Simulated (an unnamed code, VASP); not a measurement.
## Cross-check of AgI between VASP and the unnamed code

Aim: how closely do two programs agree when they are given the same cell, functional and k mesh? The cell is taken from a series of runs on this material, whose earlier steps may have relaxed, scaled, displaced or heated it; both programs get it as it stands.

Main program and level: unnamed code; plane waves, with VASP 6.6.1 beside it; LDA.

**1. Set-up**

It takes space group Fm-3m (No. 225, cubic). The conventional cell has a = 5.899 Å, b = 5.899 Å, c = 5.899 Å, α = 90.00°, β = 90.00°, γ = 90.00°. Nearest to Ag lie 6 I at 2.95 Å. Nearest to I lie 6 Ag at 2.95 Å. Farther neighbours and most contacts between anions are not listed.

**2. The unnamed code: zone-centre phonons, LDA**

The unnamed code runs on its default PAW (the set named soft_2) files.

Second derivatives magnify differences that forces hide, and they need a tight electronic threshold.

File input.yaml:

```yaml
crystal:
  lattice:
    - [-2.9496692963, 0.0, 2.9496692963]
    - [0.0, 2.9496692963, 2.9496692963]
    - [-2.9496692963, 2.9496692963, 0.0]
  atoms:
    - { symbol: Ag, position: [0.0, 0.0, 0.0] }
    - { symbol: I, position: [0.5, 0.5, 0.5] }
kpoints:
  mp_grid: { grid: [12, 12, 12] }
hamiltonian:
  xc: lda
scf:
  occupations: { method: gaussian, width: 0.01 }
output:
  eigenvalues: true
phonons:
  method: dfpt
  qmesh: [3, 3, 3]
  temperatures: { t_max: 1000, t_step: 50 }
  qpath:
    path:
      - [[0.0, 0.0, 0.0], [0.0, 0.5, 0.5], [0.0, 0.625, 0.375]]
      - [[-0.375, 0.375, 0.0], [0.0, 0.0, 0.0], [0.0, 0.5, 0.0], [-0.25, 0.5, 0.25], [0.0, 0.5, 0.5]]
    npoints: 12
```

Started as:

```
> dft run input.yaml --threads 2 --pin off --max-ram 5120MiB --backend cpu --events-out ev --progress --plain --runs-dir out
```

Numbers of over 12 decimals in the logs are rounded to 6 here.

Log:

```text
Engine: dft, x86_64-unknown-linux-gnu
Pseudopotentials: kind: paw
Pseudopotential: Ag, paw, valence charge 19, recommended cutoff 420 eV (normal), Ag.paw
Pseudopotential: I, paw, valence charge 17, recommended cutoff 420 eV (normal), I.paw
Functional definition: SPW92
  exchange = slater_x
  correlation = pw_c
Crystal: 2 atoms, lattice volume = 51.327 Å³
Basis set: ecut = 420 eV, 965 PW (Γ), exchange–correlation on 60×60×60 points (8 copies of the dense FFT grid, shifted against one another)
Bands: 22, of which v1, the nominal top of the filled ones, is band 18 counted from 1 (17 counted from 0)
Symmetry: 48 space group operations
k-points: 72 of 1728
Non-local potential: Ag, projectors of the file, l = 0: 3, l = 1: 2, l = 2: 2, l = 3: 1
Non-local potential: I, projectors of the file, l = 0: 2, l = 1: 2, l = 2: 2, l = 3: 2
PAW form: soft (Blöchl's): semilocal exchange-correlation on the pseudo side does not see the compensation charge
PAW frozen core: Ag, regenerated for the run's functional, and the local potential with it (the file was generated under x = pbe(κ = 0.804, μ = 0.219515), c = pbe(β = 0.066725))
PAW frozen core: I, regenerated for the run's functional, and the local potential with it (the file was generated under x = pbe(κ = 0.804, μ = 0.219515), c = pbe(β = 0.066725))
PAW one-centre angular grid: Ag, 590 points (default); XC on 64 Gauss nodes
PAW one-centre angular grid: I, 590 points (default); XC on 64 Gauss nodes
Initial density: superposition of atomic densities (neutral atoms: chi_scale 0, normalization atom), corrected by the library's trained network
Initial wavefunctions: pseudopotential atomic-orbital guess
Functional: x = slater, c = lda
SCF iter   1: F=—  HF=-14814.246023 eV  |F-HF|=—  |Δ(HF+E_count)|=         —  Δρ=8.68e-3  dr2=2.89e-2  ethr=1.77e-3  ⟨swp⟩=6.3  Hψ=7643  notcnv=0
preconditioner: auto → none  [insulator: Δε(μ)=0.088 eV  Ē_g=9.945 eV  σ=0.010 eV  W_gap=1.00  n_scr=14 (ndim 8)  ℏωp=22.0 eV  f_vac=0.031  D(μ)=0.00/eV (n_scr^D=0)  ε∞_Penn≈5.9]
SCF iter   2: F=—  HF=-14814.238224 eV  |F-HF|=—  |Δ(HF+E_count)|=   7.80e-3  Δρ=4.24e-3  dr2=6.26e-3  ethr=8.02e-5  ⟨swp⟩=2.9  Hψ=3755  notcnv=0
SCF iter   3: F=—  HF=-14814.236523 eV  |F-HF|=—  |Δ(HF+E_count)|=   1.70e-3  Δρ=1.76e-3  dr2=6.07e-4  ethr=1.74e-5  ⟨swp⟩=3.0  Hψ=3437  notcnv=0
SCF iter   4: F=—  HF=-14814.236427 eV  |F-HF|=—  |Δ(HF+E_count)|=   9.55e-5  Δρ=5.19e-4  dr2=4.97e-5  ethr=1.69e-6  ⟨swp⟩=2.0  Hψ=1919  notcnv=0
SCF iter   5: F=—  HF=-14814.236419 eV  |F-HF|=—  |Δ(HF+E_count)|=   7.68e-6  Δρ=3.10e-5  dr2=3.99e-7  ethr=1.38e-7  ⟨swp⟩=1.1  Hψ=1590  notcnv=0
SCF iter   6: F=—  HF=-14814.236422 eV  |F-HF|=—  |Δ(HF+E_count)|=   2.86e-6  Δρ=8.43e-6  dr2=4.88e-8  ethr=1.11e-9  ⟨swp⟩=2.0  Hψ=2225  notcnv=0
SCF iter   7: F=—  HF=-14814.236422 eV  |F-HF|=—  |Δ(HF+E_count)|=   1.54e-8  Δρ=9.44e-7  dr2=4.83e-10  ethr=1.36e-10  ⟨swp⟩=2.0  Hψ=2085  notcnv=0
SCF iter   8: F=-14814.236422 eV  HF=-14814.236422 eV  |F-HF|=3.64e-12  |Δ(HF+E_count)|=  1.75e-10  Δρ=1.57e-7  dr2=8.36e-12  ethr=1.00e-12  ⟨swp⟩=5.9  Hψ=9330  notcnv=0
SCF 1 converged in 8 iterations: F = -14814.236422 eV  dr2 = 8.36e-12
  greatest PAW one-centre occupation: 1.002 electrons in one spin orbital (limit 2), on the Ag atom at site 0 (counted from 0), in its partial waves of l = 0
Initial density: read from a saved state, or passed on in memory by an earlier SCF of this step, an earlier step, the calling program or the single point that the run made first
iter 1 solved again at ethr=7.19e-8 eV; its pass at ethr=3.10e-3 eV (dr2=2.59e-5 eV) is discarded
SCF iter   1: F=—  HF=-14814.236402 eV  |F-HF|=—  |Δ(HF+E_count)|=         —  Δρ=7.19e-7  dr2=1.53e-10  ethr=7.19e-8  ⟨swp⟩=3.2  Hψ=11918  notcnv=0
eigensolver tolerance schedule: the retry pair's looser diagonalisation over-reported the residual by 169540.73 of it (diagonalisation noise at an unbounded share of the residual, at the tolerance the schedule requests for it); recorded, not acted on — ethr = c·dr2/N_el stays at c = 1.0e-1
preconditioner: auto → none  [insulator: Δε(μ)=0.157 eV  Ē_g=10.020 eV  σ=0.010 eV  W_gap=1.00  n_scr=14 (ndim 8)  ℏωp=22.0 eV  f_vac=0.026  D(μ)=0.00/eV (n_scr^D=0)  ε∞_Penn≈5.8]
[...]
SCF iter   4: F=—  HF=-14814.236422 eV  |F-HF|=—  |Δ(HF+E_count)|=    0.00e0  Δρ=2.36e-7  dr2=1.35e-11  ethr=1.00e-12  ⟨swp⟩=3.1  Hψ=4242  notcnv=0
SCF iter   5: F=-14814.236422 eV  HF=-14814.236422 eV  |F-HF|=3.64e-12  |Δ(HF+E_count)|=  3.64e-12  Δρ=1.47e-7  dr2=5.23e-12  ethr=1.00e-12  ⟨swp⟩=2.0  Hψ=2763  notcnv=0
[...]
iter 1 solved again at ethr=7.24e-8 eV; its pass at ethr=3.10e-3 eV (dr2=2.61e-5 eV) is discarded
SCF iter   1: F=—  HF=-14814.236406 eV  |F-HF|=—  |Δ(HF+E_count)|=         —  Δρ=7.59e-7  dr2=2.30e-10  ethr=7.24e-8  ⟨swp⟩=3.2  Hψ=23224  notcnv=0  defer=323
eigensolver tolerance schedule: the retry pair's looser diagonalisation over-reported the residual by 113496.46 of it (diagonalisation noise at an unbounded share of the residual, at the tolerance the schedule requests for it); recorded, not acted on — ethr = c·dr2/N_el stays at c = 1.0e-1
preconditioner: auto → none  [insulator: Δε(μ)=0.157 eV  Ē_g=10.020 eV  n_scr=14 (ndim 8)  ℏωp=22.0 eV  f_vac=0.026  ε∞_Penn≈5.8]
[...]
NSCF: frozen V_eff on 72 k-points
NSCF: frozen V_eff on 163 k-points
DFPT response loops at q = (0, 0, 0) (fractional): preconditioner auto → Resta (q_TF=auto, 2.572 Å⁻¹)  ε∞=19.6 (no band partly filled); β = 1.00, the filter's whole step (`scf.mixing.beta` (0.50) is not read by the response loops at its default; to damp them type it under 1.00, their step now; it binds the ground state too); Broyden in place of MSR1
NSCF: frozen V_eff on 1872 k-points
DFPT response loops at q = (0, 0, 0.333333) (fractional): mixed as the last ones told, above
NSCF: frozen V_eff on 1020 k-points
DFPT response loops at q = (0, 0.333333, 0.333333) (fractional): mixed as the last ones told, above
NSCF: frozen V_eff on 1872 k-points
DFPT response loops at q = (0, 0.333333, -0.333333) (fractional): mixed as the last ones told, above
SCF converged after 8 iterations
Free energy (F): -14814.236422 eV
Harris-Foulkes:  -14814.236422 eV  (|F-HF|=3.64e-12)
Internal energy: -14814.236422 eV  (E = F + TS)
E sigma→0 (E₀):  -14814.236422 eV
Fermi energy:    11.024830 eV
--- Per-component energies (eV) ---
  E_band       = -646.093623
  E_kinetic    = 719.517389
  E_local      = -4428.577760  (includes V_loc(G=0)·N_el)
  E_nonlocal   = 3.439870
  E_hartree    = 2129.322692
  E_xc         = -310.578429
  E_vxc        = -362.742145  (∫ρ·V_xc dr)
  E_paw        = -8432.588450  (= ΣΔE_a)
  E_vpaw       = -836.376912  (= ΣTr[D̂ρ^β])
  E_aug_tail   = 0.000365  (compensation charges beyond the density's cutoff)
  E_ewald      = -4496.278122
  E_core_change = 1.506023  (= ΣΔE_core)
  E_smearing   = -0.000000  (= −TS)
  E_closure    = 0.000000  (closes the sum)
  Σ components = -14814.236422   (vs F -14814.236422, Δ=0.00e0)
--- Band table (eV; the first three rows and the last of 72) ---
  k-point 0: bands = [... 14 lower, 7.1990, 9.2870, 9.2870, 9.2870, 11.8331, 19.0608, 19.0608, 19.0608]
  k-point 1: bands = [... 14 lower, 7.2131, 8.8497, 9.4289, 9.4289, 12.3472, 18.2460, 18.9357, 18.9357]
  k-point 2: bands = [... 14 lower, 7.2626, 8.1985, 9.7706, 9.7706, 13.2772, 17.3819, 18.2436, 18.2436]
  k-point 71: bands = [... 14 lower, 7.7324, 7.8978, 7.8978, 8.5064, 14.0647, 16.7017, 17.8213, 17.8213]
--- Phonons (Γ-DFPT): 2 representative perturbations + reference (Σ response iterations 6) ---
  ASR residual: 1.110e-4 → 0.000e0 eV/Å²; symmetrization residual: 1.430e-5 eV/Å²
  ASR residual per site (eV/Å²): 6.56e-5 1.11e-4
  Γ frequencies (cm⁻¹): 0.00 0.00 0.00 74.49 74.49 74.49
  Unit cell's response to a homogeneous field: 3 representative field directions (Σ response iterations 15)
  ε∞ (high-frequency dielectric tensor):
        8.757010     0.000000     0.000000
        0.000000     8.757010     0.000000
        0.000000     0.000000     8.757010
  ε⁰ (static dielectric tensor): not given — the deck does not say what the cell's rigid motions are, and on a molecule in a box or a wire the rigid rotations would enter the sum over the modes at Γ. For a crystal or a slab, whose only rigid motions are the translations, set phonons.rigid_motions: translations.
  Born effective charges Z* (e; rows j = field, columns β = displacement):
    site 0:
         1.65732    0.00000    0.00000
        -0.00000    1.65732    0.00000
        -0.00000   -0.00000    1.65732
    site 1:
        -1.65732   -0.00000   -0.00000
         0.00000   -1.65732   -0.00000
         0.00000    0.00000   -1.65732
  Z* charge neutrality: 7.962e-5 e pre-enforcement
  solved inside a basis spanned on the 12×12×12 k-mesh, on 12×12×12 k-points, its susceptibility summed on 16×16×16: ε∞ is read to err by 2.4e-2, Z* by 1.9e-2 e; Z* is corrected for what the basis lacks
  optical modes at Γ without the LO–TO term, one row a degenerate level:
      ω (cm⁻¹)  modes    IR ((D/Å)²/amu)
         74.49      3             3.2604
  optical modes at Γ + LO–TO along q̂ = [1.0000, 0.0000, 0.0000]:
      ω (cm⁻¹)  modes    IR ((D/Å)²/amu)
         74.49      2             2.1736
        103.47      1             1.0868
  optical modes at Γ + LO–TO along q̂ = [0.0000, 1.0000, 0.0000]:
      ω (cm⁻¹)  modes    IR ((D/Å)²/amu)
         74.49      2             2.1736
        103.47      1             1.0868
  optical modes at Γ + LO–TO along q̂ = [0.0000, 0.0000, 1.0000]:
      ω (cm⁻¹)  modes    IR ((D/Å)²/amu)
         74.49      2             2.1736
        103.47      1             1.0868
--- Phonons (arbitrary-q DFPT): 4 irreducible q on the 3×3×3 mesh ---
  q = [0.0000, 0.0000, 0.0000] (star 1, of the zone-centre solve; hermiticity 2.40e-5, symmetrization 1.17e-11): -0.00 0.00 0.00 74.49 74.49 74.49
  q = [0.0000, 0.0000, 0.3333] (star 8, 2 solved perturbations on 936 of 1728 k-point pairs; hermiticity 8.35e-6, symmetrization 3.79e-11): 31.46 31.46 67.34 67.34 81.80 113.99
  q = [0.0000, 0.3333, 0.3333] (star 6, 4 solved perturbations in 1608 linear systems a pass and spin channel, the states on 510 of 1728 k-point pairs; hermiticity 4.05e-6, symmetrization 2.19e-11): 29.83 29.83 71.01 91.99 91.99 104.51
  q = [0.0000, 0.3333, -0.3333] (star 12, 4 solved perturbations in 2892 linear systems a pass and spin channel, the states on 936 of 1728 k-point pairs; hermiticity 4.82e-6, symmetrization 2.63e-12): 42.73 43.68 74.42 75.39 106.32 109.12
  sum rule: each row above includes the acoustic sum rule's correction from the zone centre's row sums; it moved no ω² by more than (0.49 cm⁻¹)²
  mesh force constants: q→R imaginary residual 1.43e-16; ASR residual 1.110e-4 → 0.000e0 eV/Å²; symmetrization residual 3.997e-15 eV/Å²
  interpolated dispersion: 75 rows × 6 modes
  density of states and harmonic sums: on the 18×18×18 q-mesh, interpolated from the force constants of a 3×3×3 supercell (with the dipole–dipole term)
  largest difference from the sums on the solved wave vectors: F 2.81e-2 eV, S 3.77e-5 and C_V 9.53e-6 eV/K
  zero-point energy: 0.026237 eV/cell   skipped modes (ω ≤ 0): 3   left out of the sums: 8.57e-5 of the cell's modes: C_V's classical limit lies that fraction below 3 k_B per atom; for a crystal, a wire or a layer, F and S can be off by more, and a phonons.interpolated_qmesh denser along its periods is the remedy for the sampling
```

Elapsed: 4.6 min, on 2 threads of Intel Xeon Platinum 8488C (Sapphire Rapids), shared host; peak memory 2.5 GiB.

(Continued in part 2 of 3.)

[Lines on the potential files, build, host, timing and source positions are cut from VASP's logs without a mark.]

[Logs are printed without paths, hosts, clocks, repeated set-up lines and the standing remarks that a program may print on its own settings, such as how far it seeks lower states.]

[Hosts, paths, dates, database ids (printed as entryN), source tags and the programs' standing remarks are cut or masked in the printed files.]

[VASP runs that did not converge can be left out without a line of their own.]
